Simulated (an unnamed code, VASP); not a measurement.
**Cross-check of MoS2 between VASP and the unnamed code**

Aim: how closely do two programs agree when they are given the same cell, functional and k mesh? The cell is taken from a series of runs on this material, whose earlier steps may have relaxed, scaled, displaced or heated it; both programs get it as it stands.

Main program and level: unnamed code; plane waves, with VASP 6.6.1 beside it; HSE06.

## Step 1: Set-up

It takes space group Cmcm (No. 63, orthorhombic). The conventional cell has a = 3.296 Å, b = 5.489 Å, c = 12.324 Å, α = 90.00°, β = 90.00°, γ = 90.00°. Mo has 6 S at 2.40 to 2.43 Å nearest. Nearest to S lie 3 Mo at 2.40 to 2.43 Å. Farther neighbours and most contacts between anions are not listed.

As a file:

```cif
data_structure
_symmetry_space_group_name_H-M 'P 1'
_symmetry_Int_Tables_number 1
_cell_length_a 3.2958
_cell_length_b 3.2012
_cell_length_c 12.3240
_cell_angle_alpha 90.000
_cell_angle_beta 90.000
_cell_angle_gamma 120.982
_cell_volume 111.47
loop_
_atom_site_label
_atom_site_type_symbol
_atom_site_fract_x
_atom_site_fract_y
_atom_site_fract_z
_atom_site_occupancy
Mo1 Mo 0.33500 0.67001 0.25000 1
Mo2 Mo 0.66500 0.32999 0.75000 1
S3 S 0.32937 0.65874 0.62491 1
S4 S 0.67063 0.34126 0.12491 1
S5 S 0.32937 0.65874 0.87509 1
S6 S 0.67063 0.34126 0.37509 1
```

## Step 2: unnamed code: single point, HSE06

The unnamed code runs on its default PAW (the set named soft_2) files.

A single point takes one fixed geometry, so differences don't come from the geometry; what else differs is listed under the comparison.

The input, input.yaml:

```yaml
crystal:
  lattice:
    - [3.29576, 0.0, 0.0]
    - [-1.64788, 2.7444345046, 0.0]
    - [0.0, 0.0, 12.324]
  atoms:
    - { symbol: Mo, position: [0.3350034018, 0.6700068037, 0.25] }
    - { symbol: Mo, position: [0.6649965982, 0.3299931963, 0.75] }
    - { symbol: S, position: [0.3293680309, 0.6587360618, 0.6249108508] }
    - { symbol: S, position: [0.6706319691, 0.3412639382, 0.1249108508] }
    - { symbol: S, position: [0.3293680309, 0.6587360618, 0.8750891492] }
    - { symbol: S, position: [0.6706319691, 0.3412639382, 0.3750891492] }
kpoints:
  mp_grid: { grid: [6, 6, 2] }
  band_path:
    path:
      - [0.0, 0.0, 0.0]
      - [0.5, 0.0, 0.0]
      - [0.33333333, 0.33333333, 0.0]
      - [0.0, 0.0, 0.5]
      - [0.5, 0.0, 0.5]
      - [0.33333333, 0.33333333, 0.5]
      - [0.1666666667, 0.1666666667, 0.0]
    npoints: 1
hamiltonian:
  xc: hse06
scf:
  occupations: { method: fixed }
  n_extra_bands: 6
output:
  eigenvalues: true
```

Command:

```
$ dft run input.yaml --threads 3 --pin off --max-ram 92160MiB --backend cuda --events-out ev --progress --plain --runs-dir out --devices 1 --max-vram 13GiB
```

Numbers of over 12 decimals in the logs are rounded to 6 here.

The program printed:

```text
scf.n_extra_bands = 6 over 26 filled bands (N_el = 52.0): the run solves 32 bands
GPUs: using 1 of 1 available (devices: 1).
Engine: dft, x86_64-unknown-linux-gnu
Pseudopotentials: kind: paw
Pseudopotential: Mo, paw, valence charge 14, recommended cutoff 420 eV (normal), Mo.paw
Pseudopotential: S, paw, valence charge 6, recommended cutoff 420 eV (normal), S.paw
Functional definition: HSE06
  parameter a = 0.25
  parameter omega = 0.11/bohr
  exchange = pbe_x - a*pbe_x_sr(omega) + a*exact_x_sr(omega)
  correlation = pbe_c
davidson cushion auto → on  (no smearing: the cushion is to keep the highest requested band from converging to the state above it; pin scf.eigensolver.cushion to override)
device memory: the entry about to start is reckoned to put 1.4 GiB on a device that reports 22.1 GiB free (of which the cap on the GPU budget leaves the run 13.0 GiB)
GPU FFT provider: cuFFT
GPU libraries: cuBLAS 13.8.2, cuFFT 12.4.0, cuSOLVER 12.3.4
Crystal: 6 atoms, lattice volume = 111.471 Å³
Basis set: ecut = 420 eV, 2213 PW (Γ)
Bands: 32, of which v1, the nominal top of the filled ones, is band 26 counted from 1 (25 counted from 0)
Symmetry: 8 space group operations
Space group: Cmcm (ITA 63), of the structure as read, at distance tolerance 4.8e-5 Å
k-points: 26 of 72
Non-local potential: Mo, projectors of the file, l = 0: 3, l = 1: 2, l = 2: 2, l = 3: 1
Non-local potential: S, projectors of the file, l = 0: 2, l = 1: 2, l = 2: 2
PAW form: soft (Blöchl's): semilocal exchange-correlation on the pseudo side does not see the compensation charge
PAW frozen core: Mo, regenerated for the run's functional, and the local potential with it (the file was generated under x = pbe(κ = 0.804, μ = 0.219515), c = pbe(β = 0.066725))
PAW frozen core: S, regenerated for the run's functional, and the local potential with it (the file was generated under x = pbe(κ = 0.804, μ = 0.219515), c = pbe(β = 0.066725))
PAW one-centre angular grid: Mo, 590 points (default); XC on 64 Gauss nodes
PAW one-centre angular grid: S, 110 points (default); XC on 64 Gauss nodes
Initial density: superposition of atomic densities (neutral atoms: chi_scale 0, normalization atom), corrected by the library's trained network
Initial wavefunctions: pseudopotential atomic-orbital guess
GPU buffer pool allocated for 51840 grid points (all kernels)
GPU transforms: local potential and band sums: pruned to the plane-wave sphere, on 24×24×90
Functional: x = pbe(κ = 0.804, μ = 0.219515), c = pbe(β = 0.066725), warm-up for x = pbe(κ = 0.804, μ = 0.219515) + 0.25 (exact − pbe) at short range (hse, ω = 0.207870 Å⁻¹), c = pbe(β = 0.066725); HSE06 as pw.x's `hse` composes it (authors' and Libxc's form: `xc: wpbeh`)
SCF iter   1: F=—  HF=-13525.470771 eV  |F-HF|=—  |Δ(HF+E_count)|=         —  Δρ=5.38e-3  dr2=8.68e-3  ethr=1.77e-3  ⟨swp⟩=5.7  Hψ=3599  notcnv=0
preconditioner: auto → none  [insulator: Δε(μ)=0.680 eV  Ē_g=7.602 eV  n_scr=26 (ndim 8)  ℏωp=21.1 eV  f_vac=0.022]
SCF iter   2: F=—  HF=-13525.481096 eV  |F-HF|=—  |Δ(HF+E_count)|=   1.03e-2  Δρ=2.92e-3  dr2=6.13e-3  ethr=1.67e-5  ⟨swp⟩=4.1  Hψ=2712  notcnv=0
SCF iter   3: F=—  HF=-13525.487317 eV  |F-HF|=—  |Δ(HF+E_count)|=   6.22e-3  Δρ=3.10e-3  dr2=2.83e-2  ethr=1.18e-5  ⟨swp⟩=4.1  Hψ=2484  notcnv=0  defer=1  recentre
iter 4 solved again at ethr=1.88e-7 eV; its pass at ethr=1.18e-5 eV (dr2=9.80e-5 eV) is discarded
SCF iter   4: F=—  HF=-13525.484136 eV  |F-HF|=—  |Δ(HF+E_count)|=   3.18e-3  Δρ=6.18e-4  dr2=9.91e-5  ethr=1.88e-7  ⟨swp⟩=3.0  Hψ=4358  notcnv=0
SCF iter   5: F=-13525.484362 eV  HF=-13525.484358 eV  |F-HF|=4.08e-6  |Δ(HF+E_count)|=   2.22e-4  Δρ=1.14e-4  dr2=6.29e-6  ethr=1.88e-7  ⟨swp⟩=3.0  Hψ=2317  notcnv=0
SCF 1 stopped early in 5 iterations: F = -13525.484362 eV  dr2 = 6.29e-6
  greatest PAW one-centre occupation: 0.998 electrons in one spin orbital (limit 2), on the Mo atom at site 1 (counted from 0), in its partial waves of l = 0
device memory: the entry about to start is reckoned to put 2.0 GiB (of the 2.1 GiB reckoned in all, the device holds 0.2 GiB already) on a device that reports 21.8 GiB free (of which the cap on the GPU budget leaves the run 12.9 GiB)
GPU FFT provider: cuFFT
GPU libraries: cuBLAS 13.8.2, cuFFT 12.4.0, cuSOLVER 12.3.4
Initial density: handed on by an earlier stage of this run
Initial wavefunctions: those handed on with the density
GPU buffer pool allocated for 51840 grid points (all kernels)
GPU transforms: local potential and band sums: pruned to the plane-wave sphere, on 24×24×90
Functional: x = pbe(κ = 0.804, μ = 0.219515) + 0.25 (exact − pbe) at short range (hse, ω = 0.207870 Å⁻¹), c = pbe(β = 0.066725); HSE06 as pw.x's `hse` composes it (authors' and Libxc's form: `xc: wpbeh`)
Exchange kernel: α = 0.2500, screened, ω = 0.2079 Å⁻¹, Wigner–Seitz truncation, v(0) = 1044.7865 eV·Å³, q-mesh 6×6×2, nearest image of the exchange supercell L = 19.21 Å, pair-density grid 15×15×54, without the augmentation charges, whose exchange is taken in its separable form by FFT convolution over the k-point mesh (sized by the pseudopotential files, 20×20×90 at the most), smooth part of the exact exchange by density-matrix convolution in up to 3.54 GiB of GPU memory as planned if the GPU has room (build and FFT work areas not counted)
Frozen-core exchange: fock
SCF iter   1: F=—  HF=-13531.473238 eV  |F-HF|=—  |Δ(HF+E_count)|=         —  Δρ=1.15e-2  dr2=2.97e-1  ethr=1.21e-7  ⟨swp⟩=7.4  Hψ=4948  notcnv=0
preconditioner: auto → none  [insulator: Δε(μ)=1.154 eV  Ē_g=9.050 eV  n_scr=26 (ndim 8)  ℏωp=21.1 eV  f_vac=0.020]
SCF iter   2: F=—  HF=-13531.528724 eV  |F-HF|=—  |Δ(HF+E_count)|=   5.55e-2  Δρ=1.40e-2  dr2=7.02e-1  ethr=1.21e-7  ⟨swp⟩=7.0  Hψ=4824  notcnv=0  recentre
SCF iter   3: F=—  HF=-13531.416290 eV  |F-HF|=—  |Δ(HF+E_count)|=   1.12e-1  Δρ=3.48e-3  dr2=1.89e-2  ethr=1.21e-7  ⟨swp⟩=6.7  Hψ=4471  notcnv=0
SCF iter   4: F=—  HF=-13531.429534 eV  |F-HF|=—  |Δ(HF+E_count)|=   1.32e-2  Δρ=1.90e-3  dr2=5.50e-3  ethr=1.21e-7  ⟨swp⟩=5.0  Hψ=3589  notcnv=0
SCF iter   5: F=—  HF=-13531.428356 eV  |F-HF|=—  |Δ(HF+E_count)|=   1.18e-3  Δρ=5.11e-4  dr2=2.31e-4  ethr=1.21e-7  ⟨swp⟩=4.6  Hψ=3151  notcnv=0
SCF iter   6: F=—  HF=-13531.429143 eV  |F-HF|=—  |Δ(HF+E_count)|=   7.86e-4  Δρ=3.15e-4  dr2=2.42e-4  ethr=1.21e-7  ⟨swp⟩=4.0  Hψ=2721  notcnv=0
SCF iter   7: F=-13531.429097 eV  HF=-13531.429097 eV  |F-HF|=1.30e-7  |Δ(HF+E_count)|=   4.59e-5  Δρ=2.92e-5  dr2=7.10e-6  ethr=1.21e-7  ⟨swp⟩=3.5  Hψ=2252  notcnv=0
SCF 2 stopped early in 7 iterations: F = -13531.429097 eV  dr2 = 7.10e-6
hybrid outer 1: dexx = +2.180e-2 eV, tail = 3.01e-5 eV
GPU FFT provider: cuFFT
GPU libraries: cuBLAS 13.8.2, cuFFT 12.4.0, cuSOLVER 12.3.4
GPU buffer pool allocated for 51840 grid points (all kernels)
GPU transforms: local potential and band sums: pruned to the plane-wave sphere, on 24×24×90
Exchange kernel: α = 0.2500, screened, ω = 0.2079 Å⁻¹, Wigner–Seitz truncation, v(0) = 1044.7865 eV·Å³, q-mesh 6×6×2, nearest image of the exchange supercell L = 19.21 Å, pair-density grid 15×15×54, without the augmentation charges, whose exchange is taken in its separable form by FFT convolution over the k-point mesh (sized by the pseudopotential files, 20×20×90 at the most), smooth part of the exact exchange by density-matrix convolution in up to 3.54 GiB of GPU memory as planned if the GPU has room (build and FFT work areas not counted)
Frozen-core exchange: fock
SCF iter   1: F=—  HF=-13531.429104 eV  |F-HF|=—  |Δ(HF+E_count)|=         —  Δρ=6.38e-5  dr2=1.92e-6  ethr=2.90e-7  ⟨swp⟩=3.0  Hψ=2078  notcnv=0
preconditioner: auto → none  [insulator: Δε(μ)=1.097 eV  Ē_g=8.936 eV  n_scr=26 (ndim 8)  ℏωp=21.1 eV  f_vac=0.021]
iter 2 solved again at ethr=1.45e-10 eV; its pass at ethr=3.13e-9 eV (dr2=7.53e-8 eV) is discarded
SCF iter   2: F=—  HF=-13531.429103 eV  |F-HF|=—  |Δ(HF+E_count)|=   3.84e-7  Δρ=1.88e-5  dr2=3.97e-7  ethr=1.45e-10  ⟨swp⟩=2.8  Hψ=4152  notcnv=0
SCF iter   3: F=—  HF=-13531.429106 eV  |F-HF|=—  |Δ(HF+E_count)|=   2.90e-6  Δρ=1.42e-5  dr2=1.60e-7  ethr=1.42e-10  ⟨swp⟩=4.4  Hψ=2978  notcnv=0
SCF iter   4: F=-13531.429106 eV  HF=-13531.429106 eV  |F-HF|=3.31e-10  |Δ(HF+E_count)|=   4.15e-8  Δρ=1.50e-6  dr2=5.98e-8  ethr=1.42e-10  ⟨swp⟩=3.0  Hψ=2231  notcnv=0
SCF 3 converged in 4 iterations: F = -13531.429106 eV  dr2 = 5.98e-8
hybrid outer 2: dexx = +4.086e-6 eV, tail = 1.38e-7 eV, Δε = 2.27e-3 eV (about 1.39e-4 eV left of the loop's levels)
device memory: the entry about to start is reckoned to put 0.7 GiB on a device that reports 22.1 GiB free (of which the cap on the GPU budget leaves the run 13.0 GiB)
NSCF: frozen V_eff on 7 k-points
hybrid SCF converged: 2 outer / 11 inner (+5 warm-up), last move |dexx| = 4.09e-6 eV, tail = 1.38e-7 eV
Stability not checked: this state was not tested for a lower state beside it, because the functional holds exact exchange (a hybrid, or Hartree-Fock), whose exchange loop this test does not read (fock_operator; see scf.lower_state_search)
Free energy (F): -13531.429107 eV
Frozen-core exchange: fock
Harris-Foulkes:  -13531.429107 eV  (|F-HF|=3.31e-10)
Internal energy: -13531.429107 eV  (E = F + TS)
E sigma→0 (E₀):  -13531.429107 eV
Fermi energy:    10.033782 eV
--- Per-component energies (eV) ---
  E_band       = -433.281026
  E_kinetic    = 1303.446500
  E_local      = -3973.221161  (includes V_loc(G=0)·N_el)
  E_nonlocal   = 393.833734
  E_hartree    = 1518.003555
  E_xc         = -605.758974
  E_vxc        = -644.695915  (∫ρ·V_xc dr)
  E_exx        = -128.398743  (= α·E_x^exact, valence–valence)
  E_paw        = -8827.524784  (= ΣΔE_a)
  E_vpaw       = -291.855325  (= ΣTr[D̂ρ^β])
  E_aug_tail   = 0.000088  (compensation charges beyond the density's cutoff)
  E_ewald      = -3210.557439
  E_core_change = -1.251883  (= ΣΔE_core)
  E_smearing   = -0.000000  (= −TS)
  E_closure    = -0.000000  (closes the sum)
  Σ components = -13531.429107   (vs F -13531.429107, Δ=0.00e0)
--- Band table (eV; the first three rows and the last of 26) ---
  k-point 0: bands = [... 22 lower, 7.5303, 8.6665, 8.9470, 10.0338, 12.4844, 12.5151, 12.6065, 12.7042, ... 2 higher]
  k-point 1: bands = [... 22 lower, 7.5421, 7.5421, 9.7633, 9.7633, 12.4867, 12.4867, 12.7096, 12.7096, ... 2 higher]
  k-point 2: bands = [... 22 lower, 7.6844, 8.6700, 8.8428, 9.2250, 12.1525, 12.1846, 12.3667, 12.3947, ... 2 higher]
  k-point 25: bands = [... 22 lower, 7.2320, 7.2320, 8.6924, 8.6924, 11.7791, 11.7791, 12.4386, 12.4386, ... 2 higher]
```

Wall time 33 s (1 × NVIDIA H100 80GB HBM3 (shared by up to 6 runs) with 3 threads of AMD EPYC 7R13 (Zen 3), shared host); peak memory 1.4 GiB.

In the SCF lines HF is the Harris–Foulkes energy and dr2 the Hartree energy of the density residual, in eV; the loop may stop once dr2 is under the threshold and the program's other checks hold. Hψ counts applications of the Hamiltonian.

## Step 3: VASP: single point, HSE06

The same cell, functional and mesh now go to VASP, with its own data sets.

Lines of VASP's logs that name or quote its potential files are left out.

The run reads the wave functions of an earlier VASP run, which isn't shown here.

The input, INCAR:

```
SYSTEM = MoS2
PREC = Accurate
ENCUT = 400
EDIFF = 1E-06
NELM = 100
ISMEAR = 0
SIGMA = 0.01
LREAL = .FALSE.
ALGO = Normal
LHFCALC = .TRUE.
AEXX = 0.25
GGA = PE
HFSCREEN = 0.208
LASPH = .TRUE.
NBANDS = 32
PRECFOCK = Fast
LORBIT = 11
LWAVE = .FALSE.
LCHARG = .FALSE.
KPAR = 8
NCORE = 2
ISIF = 2
```

The input, POSCAR:

```
MoS2
1.0
    3.2957600000      0.0000000000      0.0000000000
   -1.6478800000      2.7444345046      0.0000000000
    0.0000000000      0.0000000000     12.3240000000
Mo S
2 4
Direct
    0.3350034018      0.6700068037      0.2500000000
    0.6649965982      0.3299931963      0.7500000000
    0.3293680309      0.6587360618      0.6249108508
    0.6706319691      0.3412639382      0.1249108508
    0.3293680309      0.6587360618      0.8750891492
    0.6706319691      0.3412639382      0.3750891492
```

The input, KPOINTS:

```
Automatic mesh
0
Gamma
6 6 2
0 0 0
```

PAW data sets: Mo_sv and S (PBE family, release 64).

Command:

```
$ mpirun -np 16 vasp_std
```

The program printed:

```text
[banner, memory and clock lines left out]
running   16 mpi-ranks, on    1 nodes
 distrk:  each k-point on    2 cores,    8 groups
 distr:  one band on    2 cores,    1 groups

 POSCAR found type information on POSCAR MoS
 POSCAR found :  2 types and       6 ions
 LDA part: xc-table for (Slater+PW92), standard interpolation
 found WAVECAR, reading the header
 POSCAR, INCAR and KPOINTS ok, starting setup
 FFT: planning ... GRIDC
 FFT: planning ... GRID_SOFT
 FFT: planning ... GRID
 reading WAVECAR
 the WAVECAR file was read successfully
 initial charge from wavefunction
 entering main loop
       N       E                     dE             d eps       ncg     rms          rms(c)
DAV:   1    -0.521550439021E+02   -0.52155E+02   -0.12620E+00  1744   0.666E+00    0.357E+00
DAV:   2    -0.521095690552E+02    0.45475E-01   -0.18949E-01  1704   0.335E+00    0.204E+00
DAV:   3    -0.521166566508E+02   -0.70876E-02   -0.30887E-02  1816   0.939E-01    0.932E-01
DAV:   4    -0.521127789504E+02    0.38777E-02   -0.84527E-03  1736   0.587E-01    0.434E-01
DAV:   5    -0.521132756552E+02   -0.49670E-03   -0.28646E-03  1896   0.233E-01    0.247E-01
DAV:   6    -0.521130948009E+02    0.18085E-03   -0.60625E-04  1856   0.174E-01    0.153E-01
DAV:   7    -0.521131252749E+02   -0.30474E-04   -0.92199E-05  1952   0.480E-02    0.748E-02
DAV:   8    -0.521131141808E+02    0.11094E-04   -0.35695E-05  1848   0.420E-02    0.348E-02
DAV:   9    -0.521131164311E+02   -0.22503E-05   -0.59771E-06  1760   0.117E-02    0.204E-02
DAV:  10    -0.521131164474E+02   -0.16375E-07   -0.17931E-06  1424   0.907E-03
   1 F= -.52113116E+02 E0= -.52113116E+02  d E =-.410733E-23
```

[end of part 1 of 2]

[Lines on the potential files, build, host, timing and source positions are cut from VASP's logs without a mark.]

[Logs are printed without paths, hosts, clocks, repeated set-up lines and the standing remarks that a program may print on its own settings, such as how far it seeks lower states.]

[Hosts, paths, dates, database ids (printed as entryN), source tags and the programs' standing remarks are cut or masked in the printed files.]

[VASP runs that did not converge can be left out without a line of their own.]
